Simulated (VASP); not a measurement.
# Band-edge properties of AgCl, part 4 of 6

Wanted: where the band edges of AgCl lie, how heavy the carriers are and how strain moves the gap. The start is a computed cell from the Materials Project.

VASP 6.6.1, plane waves and PAW; the level of theory is named at each step.

So far, least gap on mesh and path (eV): step 3 (bands on a dense mesh, LDA) 0.304; step 5 (bands with spin-orbit coupling, LDA, spin-orbit coupling) 0.215.

## 8. Bands on the mesh of the strain series

Level of this step: LDA; plane waves and PAW (Ag, Cl) (VASP).

The unstrained gap is taken on the mesh of the strained cells, so that mesh errors cancel.

INCAR

```
SYSTEM = AgCl
PREC = Accurate
ENCUT = 400
EDIFF = 1E-06
NELM = 100
ISMEAR = 0
SIGMA = 0.02
LREAL = .FALSE.
ALGO = Normal
GGA = CA
NBANDS = 21
LASPH = .TRUE.
LORBIT = 11
LWAVE = .FALSE.
LCHARG = .FALSE.
KPAR = 4
ISIF = 2
```

POSCAR

```
AgCl
1.0
    3.4339730000      0.0000000000      0.0000000000
    0.0000000000      3.4339730000      0.0000000000
    0.0000000000      0.0000000000      3.4339730000
Ag Cl
1 1
Direct
    0.0000000000      0.0000000000      0.0000000000
    0.5000000000      0.5000000000      0.5000000000
```

KPOINTS

```
Automatic mesh
0
Gamma
8 8 8
0 0 0
```

KPOINTS_OPT

```
Line mode
16
Line-mode
Reciprocal
  0.00000000   0.00000000   0.00000000 GAMMA
  0.00000000   0.50000000   0.00000000 X

  0.00000000   0.50000000   0.00000000 X
  0.50000000   0.50000000   0.00000000 M

  0.50000000   0.50000000   0.00000000 M
  0.00000000   0.00000000   0.00000000 GAMMA

  0.00000000   0.00000000   0.00000000 GAMMA
  0.50000000   0.50000000   0.50000000 R

  0.50000000   0.50000000   0.50000000 R
  0.00000000   0.50000000   0.00000000 X

  0.50000000   0.50000000   0.00000000 M
  0.50000000   0.50000000   0.50000000 R
```

The projector-augmented-wave data sets are Ag and Cl (LDA family, release 64).

Started as:

```sh
$ mpirun -np 4 vasp_std
```

The log of the run:

```text
[... set-up lines as in an earlier step ...]
 entering main loop
       N       E                     dE             d eps       ncg     rms          rms(c)
DAV:   1     0.867931904648E+02    0.86793E+02   -0.70478E+03  1534   0.626E+02
DAV:   2    -0.327461319588E+01   -0.90068E+02   -0.80252E+02  1740   0.168E+02
DAV:   3    -0.665386720634E+01   -0.33793E+01   -0.33581E+01  1748   0.333E+01
DAV:   4    -0.667376939568E+01   -0.19902E-01   -0.19899E-01  1653   0.282E+00
DAV:   5    -0.667397216696E+01   -0.20277E-03   -0.20277E-03  1793   0.277E-01    0.559E+00
DAV:   6    -0.641538212593E+01    0.25859E+00   -0.22717E-01  1680   0.678E+00    0.393E+00
DAV:   7    -0.640361778391E+01    0.11764E-01   -0.65934E-02  1685   0.132E+00    0.200E+00
DAV:   8    -0.639798450595E+01    0.56333E-02   -0.60169E-03  1620   0.542E-01    0.269E-01
DAV:   9    -0.639773117317E+01    0.25333E-03   -0.20310E-04  1841   0.231E-01    0.624E-02
DAV:  10    -0.639773984551E+01   -0.86723E-05   -0.62940E-05  1630   0.566E-02    0.242E-02
DAV:  11    -0.639773811558E+01    0.17299E-05   -0.16836E-06  1685   0.989E-03    0.530E-03
DAV:  12    -0.639773801919E+01    0.96389E-07   -0.94142E-07  1080   0.569E-03
   1 F= -.63977380E+01 E0= -.63977380E+01  d E =-.832708E-24
 Start KPOINTS_OPT (optional k-point list driver)
k-point batch [1-35\96]
       N       E                     dE             ncg
DAV:   1     0.337630664924E+04   -0.10346E+05     1542
DAV:   2     0.228572217901E+03   -0.31477E+04     1690
DAV:   3     0.117838403615E+03   -0.11073E+03     1790
DAV:   4     0.117205929975E+03   -0.63247E+00     1624
DAV:   5     0.117198993526E+03   -0.69364E-02     1804
DAV:   6     0.117198890215E+03   -0.10331E-03     1723
DAV:   7     0.117198888584E+03   -0.16319E-05     1602
DAV:   8     0.117198888450E+03   -0.13335E-06     1098
[...]
k-point batch [71-96\96]
       N       E                     dE             ncg
DAV:   1     0.860824084977E+04   -0.12975E+05     1156
DAV:   2     0.633732336060E+04   -0.22709E+04     1320
DAV:   3     0.625898297422E+04   -0.78340E+02     1328
DAV:   4     0.625853710216E+04   -0.44587E+00     1223
DAV:   5     0.625853237551E+04   -0.47267E-02     1299
DAV:   6     0.625853230488E+04   -0.70635E-04     1271
DAV:   7     0.625853230376E+04   -0.11151E-05     1150
DAV:   8     0.625853230366E+04   -0.99969E-07      818
```

Wall time 10 s (4 MPI ranks of Intel Xeon Platinum 8488C (Sapphire Rapids), shared host); peak memory 0.58 GiB; 38 s of CPU time.

Parts of OUTCAR (step 8):

```text
   k-points           NKPTS =     35   k-points in BZ     NKDIM =     35   number of bands    NBANDS=     21

   NELECT =      18.0000    total number of electrons

 E-fermi :   3.8145

 k-point     1 :       0.0000    0.0000    0.0000
  band No.  band energies     occupation
    ...
      5       1.8215      2.00000
      6       1.8215      2.00000
      7       2.1648      2.00000
      8       2.1648      2.00000
      9       2.1648      2.00000
     10       3.9824      0.00000
     11      12.9649      0.00000
     12      12.9649      0.00000
     13      17.0128      0.00000
     14      17.0128      0.00000
    ...

  Total       -1.9742001     -1.9742001     -1.9742001     -0.0000000     -0.0000000      0.0000000
  in kB      -78.1108083    -78.1108083    -78.1108083     -0.0000000     -0.0000000      0.0000000
  external PRESSURE =     -78.1108083 kB  Pullay stress =       0.0000000 kB

  FREE ENERGIE OF THE ION-ELECTRON SYSTEM (eV)
  ---------------------------------------------------
  free  energy   TOTEN  =        -6.3977380192 eV

  energy  without entropy=       -6.3977380192  energy(sigma->0) =       -6.39773802

[... 8 parts as in an earlier step ...]

[... 9 further parts left out ...]
```

Numbers from this step:

```yaml
scf_cycles: 12
bands: 21
irreducible_k_points: 35
free_energy_toten: -6.398 eV
fermi_energy: 3.814 eV
pressure: -7.811 GPa
least_gap_on_mesh_and_path: 0.3043 eV
least_direct_gap_on_mesh_and_path: 1.818 eV
```

Electronic bands along the path, in eV, zero at the valence-band top; v1 is the highest filled band, c1 the lowest empty one:

```csv
point,v4,v3,v2,v1,c1,c2,c3,c4
Γ,-1.86,-1.51,-1.51,-1.51,0.30,9.29,9.29,13.33
0.53 of the way,-1.90,-1.83,-0.51,-0.51,2.43,8.20,9.27,11.03
X,-1.81,-1.48,0.00,0.00,4.63,5.31,9.25,9.80
0.47 of the way,-1.97,-1.52,-1.29,-0.31,3.96,6.35,9.33,10.51
M,-2.15,-2.15,-1.55,-0.87,2.55,8.67,8.67,10.46
0.47 of the way,-2.02,-1.68,-1.58,-0.41,3.64,7.34,9.27,10.82
Γ,-1.86,-1.51,-1.51,-1.51,0.30,9.29,9.29,13.33
0.53 of the way,-2.15,-2.04,-0.75,-0.75,3.72,7.74,7.74,10.24
R,-1.53,-0.19,-0.19,-0.19,4.53,4.53,4.53,6.44
0.53 of the way,-2.04,-2.02,-1.38,-0.15,3.89,6.69,7.03,11.90
X,-1.81,-1.48,0.00,0.00,4.63,5.31,9.25,9.80
jump to M,-2.15,-2.15,-1.55,-0.87,2.55,8.67,8.67,10.46
0.47 of the way,-1.54,-1.30,-1.30,-0.41,2.99,6.57,6.57,10.52
R,-1.53,-0.19,-0.19,-0.19,4.53,4.53,4.53,6.44
```

Of the projections kept (Ag, Cl), the largest for each band there; the rest of the weight can lie on other orbitals:

```csv
point,v4,v3,v2,v1,c1,c2,c3,c4
Γ,Ag 1.00,Cl 0.97,Cl 0.97,Cl 0.97,Ag 0.73,Ag 1.00,Ag 1.00,Ag 0.76
X,Ag 1.00,Ag 0.93,Cl 0.60,Cl 0.60,Ag 0.70,Ag 0.55,-,Ag 1.00
M,Ag 1.00,Ag 1.00,Ag 1.00,Cl 1.00,Ag 1.00,Ag 0.56,Ag 0.56,Ag 0.71
Γ,Ag 1.00,Cl 0.97,Cl 0.97,Cl 0.97,Ag 0.73,Ag 1.00,Ag 1.00,Ag 0.76
R,Ag 1.00,Ag 0.64,Ag 0.64,Ag 0.64,Ag 1.00,Ag 1.00,Ag 1.00,Ag 1.00
X,Ag 1.00,Ag 0.93,Cl 0.60,Cl 0.60,Ag 0.70,Ag 0.55,-,Ag 1.00
```

The value for the least gap on mesh and path stays at 0.304 eV, as in step 3 (changed since: k-mesh 8×8×8 and points per path segment 16).

## 9. Strained cell, atoms relaxed, strain hydrostatic -0.5 %

Strain can move atoms inside the cell where symmetry leaves them free, so a relaxation comes before the gap is read.

Changes to INCAR since step 8:

```diff
@@ -10,3 +10,3 @@
 GGA = CA
-NBANDS = 21
+NBANDS = 15
 LASPH = .TRUE.
@@ -16,2 +16,5 @@
 KPAR = 4
+IBRION = 2
+NSW = 30
 ISIF = 2
+EDIFFG = -0.003
```

POSCAR

```
AgCl
1.0
    3.4168031350      0.0000000000      0.0000000000
    0.0000000000      3.4168031350      0.0000000000
    0.0000000000      0.0000000000      3.4168031350
Ag Cl
1 1
Direct
    0.0000000000      0.0000000000      0.0000000000
    0.5000000000      0.5000000000      0.5000000000
```

KPOINTS is that of step 8.

Started as:

```sh
$ mpirun -np 4 vasp_std
```

The log of the run:

```text
[... set-up lines as in an earlier step ...]
 entering main loop
       N       E                     dE             d eps       ncg     rms          rms(c)
DAV:   1     0.804533683420E+02    0.80453E+02   -0.74549E+03  1098   0.872E+02
DAV:   2    -0.398400945176E+01   -0.84437E+02   -0.77858E+02  1309   0.204E+02
DAV:   3    -0.668148160847E+01   -0.26975E+01   -0.26926E+01  1260   0.390E+01
DAV:   4    -0.669818071326E+01   -0.16699E-01   -0.16698E-01  1260   0.340E+00
DAV:   5    -0.669837437878E+01   -0.19367E-03   -0.19366E-03  1316   0.357E-01    0.582E+00
DAV:   6    -0.644043320309E+01    0.25794E+00   -0.44174E-01  1261   0.952E+00    0.403E+00
DAV:   7    -0.643083631195E+01    0.95969E-02   -0.98920E-02  1071   0.221E+00    0.207E+00
DAV:   8    -0.642542252760E+01    0.54138E-02   -0.75525E-03  1267   0.801E-01    0.333E-01
DAV:   9    -0.642507774445E+01    0.34478E-03   -0.47572E-04  1260   0.371E-01    0.636E-02
DAV:  10    -0.642508833774E+01   -0.10593E-04   -0.73964E-05  1225   0.782E-02    0.278E-02
DAV:  11    -0.642508801654E+01    0.32120E-06   -0.85450E-07   959   0.868E-03
   1 F= -.64250880E+01 E0= -.64250880E+01  d E =-.642509E+01
 curvature:   0.00 expect dE= 0.000E+00 dE for cont linesearch  0.000E+00
 trial: gam= 0.00000 g(F)=  0.000E+00 g(S)=  0.000E+00 ort = 0.000E+00 (trialstep = 0.100E+01)
 search vector abs. value=  0.100E-09
 reached required accuracy - stopping structural energy minimisation
```

Elapsed: 4 s, on 4 MPI ranks; peak memory 0.52 GiB; 13 s of CPU time.

Parts of OUTCAR (step 9):

```text
   ENCUT  =  400.0 eV  29.40 Ry    5.42 a.u.   5.57  5.57  5.57*2*pi/ulx,y,z

   NELECT =      18.0000    total number of electrons

 E-fermi :   3.9744

 k-point     1 :       0.0000    0.0000    0.0000
  band No.  band energies     occupation
    ...
      5       1.9789      2.00000
      6       1.9789      2.00000
      7       2.3063      2.00000
      8       2.3063      2.00000
      9       2.3063      2.00000
     10       4.1775      0.00000
     11      13.1398      0.00000
     12      13.1398      0.00000
     13      17.3165      0.00000
     14      17.3165      0.00000
    ...

  Total       -1.8088208     -1.8088208     -1.8088208     -0.0000000     -0.0000000     -0.0000000
  in kB      -72.6517777    -72.6517777    -72.6517777     -0.0000000     -0.0000000     -0.0000000
  external PRESSURE =     -72.6517777 kB  Pullay stress =       0.0000000 kB

 POSITION                                       TOTAL-FORCE (eV/Angst)
 -----------------------------------------------------------------------------------
      0.00000      0.00000      0.00000         0.000000      0.000000      0.000000
      1.70840      1.70840      1.70840         0.000000      0.000000      0.000000
 -----------------------------------------------------------------------------------
    total drift:                                0.000000      0.000000     -0.000000

  FREE ENERGIE OF THE ION-ELECTRON SYSTEM (eV)
  ---------------------------------------------------
  free  energy   TOTEN  =        -6.4250880165 eV

  energy  without entropy=       -6.4250880165  energy(sigma->0) =       -6.42508802

[... 5 parts as in an earlier step ...]

[... 12 further parts left out ...]
```

The forces vanish from the start, and no atom moves.

Numbers from this step:

- SCF cycles: 11
- bands: 15
- free energy (TOTEN): -6.425 eV
- Fermi energy: 3.974 eV
- pressure: -7.265 GPa
- gap on the k-mesh: 0.3096 eV
- least direct gap on the k-mesh: 1.871 eV

## 10. Bands of the strained cell, strain hydrostatic -0.5 %

The gap is read at the strained, relaxed geometry.

Changes to INCAR since step 9:

```diff
@@ -10,3 +10,3 @@
 GGA = CA
-NBANDS = 15
+NBANDS = 21
 LASPH = .TRUE.
@@ -16,5 +16,2 @@
 KPAR = 4
-IBRION = 2
-NSW = 30
 ISIF = 2
-EDIFFG = -0.003
```

POSCAR is that of step 9.

KPOINTS is that of step 9.

KPOINTS_OPT is that of step 8.

Started as:

```sh
$ mpirun -np 4 vasp_std
```

The log of the run:

```text
[... set-up lines as in an earlier step ...]
 entering main loop
       N       E                     dE             d eps       ncg     rms          rms(c)
DAV:   1     0.889585363000E+02    0.88959E+02   -0.71071E+03  1526   0.626E+02
DAV:   2    -0.326534043364E+01   -0.92224E+02   -0.83594E+02  1719   0.172E+02
DAV:   3    -0.667819463025E+01   -0.34129E+01   -0.33910E+01  1766   0.336E+01
DAV:   4    -0.669817541628E+01   -0.19981E-01   -0.19978E-01  1651   0.286E+00
DAV:   5    -0.669837448519E+01   -0.19907E-03   -0.19907E-03  1782   0.274E-01    0.582E+00
DAV:   6    -0.644237115954E+01    0.25600E+00   -0.22832E-01  1682   0.680E+00    0.408E+00
DAV:   7    -0.643075066190E+01    0.11620E-01   -0.65124E-02  1710   0.132E+00    0.204E+00
DAV:   8    -0.642532542288E+01    0.54252E-02   -0.57047E-03  1605   0.530E-01    0.278E-01
DAV:   9    -0.642508203787E+01    0.24339E-03   -0.19925E-04  1854   0.224E-01    0.598E-02
DAV:  10    -0.642508959277E+01   -0.75549E-05   -0.56844E-05  1635   0.550E-02    0.226E-02
DAV:  11    -0.642508808225E+01    0.15105E-05   -0.16808E-06  1690   0.106E-02    0.450E-03
DAV:  12    -0.642508801065E+01    0.71595E-07   -0.71847E-07   968   0.509E-03
   1 F= -.64250880E+01 E0= -.64250880E+01  d E =-.121220E-20
 Start KPOINTS_OPT (optional k-point list driver)
k-point batch [1-35\96]
       N       E                     dE             ncg
DAV:   1     0.352946926929E+04   -0.10390E+05     1550
DAV:   2     0.322789660246E+03   -0.32067E+04     1690
DAV:   3     0.205209831879E+03   -0.11758E+03     1768
DAV:   4     0.204526016028E+03   -0.68382E+00     1642
DAV:   5     0.204518490538E+03   -0.75255E-02     1861
DAV:   6     0.204518380952E+03   -0.10959E-03     1668
DAV:   7     0.204518379194E+03   -0.17577E-05     1669
DAV:   8     0.204518379044E+03   -0.15010E-06     1069
[...]
k-point batch [71-96\96]
       N       E                     dE             ncg
DAV:   1     0.891725051489E+04   -0.13580E+05     1140
DAV:   2     0.660356258371E+04   -0.23137E+04     1328
DAV:   3     0.652834870677E+04   -0.75214E+02     1305
DAV:   4     0.652791762129E+04   -0.43109E+00     1198
DAV:   5     0.652791303060E+04   -0.45907E-02     1303
DAV:   6     0.652791296267E+04   -0.67933E-04     1280
DAV:   7     0.652791296161E+04   -0.10547E-05     1132
DAV:   8     0.652791296152E+04   -0.89694E-07      858
```

Run time: 10 s. Hardware: 4 MPI ranks; peak memory 0.57 GiB; 39 s of CPU time.

Parts of OUTCAR (step 10):

```text
   NELECT =      18.0000    total number of electrons

 E-fermi :   3.9935

 k-point     1 :       0.0000    0.0000    0.0000
  band No.  band energies     occupation
    ...
      5       1.9789      2.00000
      6       1.9789      2.00000
      7       2.3067      2.00000
      8       2.3067      2.00000
      9       2.3067      2.00000
     10       4.1776      0.00000
     11      13.1399      0.00000
     12      13.1399      0.00000
     13      17.3166      0.00000
     14      17.3166      0.00000
    ...

  Total       -1.8115662     -1.8115662     -1.8115662     -0.0000000     -0.0000000      0.0000000
  in kB      -72.7620492    -72.7620492    -72.7620492     -0.0000000     -0.0000000      0.0000000
  external PRESSURE =     -72.7620492 kB  Pullay stress =       0.0000000 kB

  FREE ENERGIE OF THE ION-ELECTRON SYSTEM (eV)
  ---------------------------------------------------
  free  energy   TOTEN  =        -6.4250880107 eV

  energy  without entropy=       -6.4250880107  energy(sigma->0) =       -6.42508801

[... 9 parts as in an earlier step ...]

[... 9 further parts left out ...]
```

Numbers from this step:

| Item | Value |
| --- | --- |
| SCF cycles | 12 |
| bands | 21 |
| Fermi energy | 3.994 eV |
| pressure | -7.276 GPa |
| least gap on mesh and path | 0.3093 eV |
| least direct gap on mesh and path | 1.871 eV |

The electronic bands at the labelled points (eV, zero at the valence-band top; v1 is the highest filled band, c1 the lowest empty one):

```csv
point,v4,v3,v2,v1,c1,c2,c3,c4
Γ,-1.89,-1.56,-1.56,-1.56,0.31,9.27,9.27,13.45
0.53 of the way,-1.94,-1.86,-0.53,-0.53,2.46,8.25,9.23,11.06
X,-1.84,-1.50,0.00,0.00,4.64,5.38,9.20,9.80
0.53 of the way,-2.04,-1.55,-1.53,-0.41,3.69,6.74,9.27,10.74
M,-2.19,-2.19,-1.57,-0.90,2.54,8.73,8.73,10.48
0.47 of the way,-2.06,-1.71,-1.61,-0.42,3.68,7.36,9.33,10.81
Γ,-1.89,-1.56,-1.56,-1.56,0.31,9.27,9.27,13.45
0.47 of the way,-2.28,-1.94,-0.86,-0.86,3.69,8.43,8.43,9.91
R,-1.55,-0.19,-0.19,-0.19,4.48,4.48,4.48,6.51
0.47 of the way,-2.02,-1.82,-1.33,-0.17,3.79,6.52,6.64,11.78
X,-1.84,-1.50,0.00,0.00,4.64,5.38,9.20,9.80
jump to M,-2.19,-2.19,-1.57,-0.90,2.54,8.73,8.73,10.48
0.53 of the way,-1.56,-1.14,-1.14,-0.36,3.13,6.17,6.17,9.89
R,-1.55,-0.19,-0.19,-0.19,4.48,4.48,4.48,6.51
```

Of the projections kept (Ag, Cl), the largest for each band there; the rest of the weight can lie on other orbitals:

```csv
point,v4,v3,v2,v1,c1,c2,c3,c4
Γ,Ag 1.00,Cl 0.97,Cl 0.97,Cl 0.97,Ag 0.73,Ag 1.00,Ag 1.00,Ag 0.76
X,Ag 1.00,Ag 0.93,Cl 0.60,Cl 0.60,Ag 0.70,Ag 0.55,-,Ag 1.00
M,Ag 1.00,Ag 1.00,Ag 1.00,Cl 1.00,Ag 1.00,Ag 0.56,Ag 0.56,Ag 0.71
Γ,Ag 1.00,Cl 0.97,Cl 0.97,Cl 0.97,Ag 0.73,Ag 1.00,Ag 1.00,Ag 0.76
R,Ag 1.00,Ag 0.64,Ag 0.64,Ag 0.64,Ag 1.00,Ag 1.00,Ag 1.00,Ag 1.00
X,Ag 1.00,Ag 0.93,Cl 0.60,Cl 0.60,Ag 0.70,Ag 0.55,-,Ag 1.00
```

Between step 8 and this run (strain hydrostatic -0.5 %) the value for the least gap on mesh and path moves from 0.304 eV to 0.309 eV.

## 11. Strained cell, atoms relaxed, strain hydrostatic 0.5 %

Changes to INCAR since step 10:

```diff
@@ -10,3 +10,3 @@
 GGA = CA
-NBANDS = 21
+NBANDS = 15
 LASPH = .TRUE.
@@ -16,2 +16,5 @@
 KPAR = 4
+IBRION = 2
+NSW = 30
 ISIF = 2
+EDIFFG = -0.003
```

POSCAR

```
AgCl
1.0
    3.4511428650      0.0000000000      0.0000000000
    0.0000000000      3.4511428650      0.0000000000
    0.0000000000      0.0000000000      3.4511428650
Ag Cl
1 1
Direct
    0.0000000000      0.0000000000      0.0000000000
    0.5000000000      0.5000000000      0.5000000000
```

KPOINTS is that of step 10.

Started as:

```sh
$ mpirun -np 4 vasp_std
```

The log of the run:

```text
[... set-up lines as in an earlier step ...]
 entering main loop
       N       E                     dE             d eps       ncg     rms          rms(c)
DAV:   1     0.821017340452E+02    0.82102E+02   -0.73962E+03  1106   0.866E+02
DAV:   2    -0.386373091727E+01   -0.85965E+02   -0.78804E+02  1295   0.206E+02
DAV:   3    -0.663004319455E+01   -0.27663E+01   -0.27592E+01  1239   0.394E+01
DAV:   4    -0.664742552715E+01   -0.17382E-01   -0.17381E-01  1295   0.347E+00
[...]
DAV:   9    -0.636810589365E+01    0.39358E-03   -0.50988E-04  1288   0.391E-01    0.702E-02
DAV:  10    -0.636811882213E+01   -0.12928E-04   -0.86492E-05  1218   0.833E-02    0.295E-02
DAV:  11    -0.636811852261E+01    0.29952E-06   -0.10677E-06  1009   0.106E-02
   1 F= -.63681185E+01 E0= -.63681185E+01  d E =-.636812E+01
[...]
reached required accuracy - stopping structural energy minimisation
```

Wall time 3.6 s (4 MPI ranks); peak memory 0.5 GiB.

Parts of OUTCAR (step 11):

```text
  Total       -2.1246569     -2.1246569     -2.1246569      0.0000000      0.0000000     -0.0000000
  in kB      -82.8153010    -82.8153010    -82.8153010      0.0000000      0.0000000     -0.0000000
  external PRESSURE =     -82.8153010 kB  Pullay stress =       0.0000000 kB

 POSITION                                       TOTAL-FORCE (eV/Angst)
 -----------------------------------------------------------------------------------
      0.00000      0.00000      0.00000         0.000000      0.000000      0.000000
      1.72557      1.72557      1.72557         0.000000      0.000000      0.000000
 -----------------------------------------------------------------------------------
    total drift:                                0.000000      0.000000     -0.000000

  FREE ENERGIE OF THE ION-ELECTRON SYSTEM (eV)
  ---------------------------------------------------
  free  energy   TOTEN  =        -6.3681185226 eV

  energy  without entropy=       -6.3681185226  energy(sigma->0) =       -6.36811852

[... 2 parts as in an earlier step ...]

[... 2 further parts left out ...]
[key lines of the parts left out:]
E-fermi :   3.6610
```

The forces vanish from the start, and no atom moves.

(Part 4 of 6 ends here.)

[Lines on the potential files, build, host, timing and source positions are cut from VASP's logs without a mark.]

[Logs are printed without paths, hosts, clocks, repeated set-up lines and the standing remarks that a program may print on its own settings, such as how far it seeks lower states.]

[Hosts, paths, dates, database ids (printed as entryN), source tags and the programs' standing remarks are cut or masked in the printed files.]

[In band tables of VASP the shares of atoms and orbitals are scaled to a sum of 1 inside the atoms' spheres.]
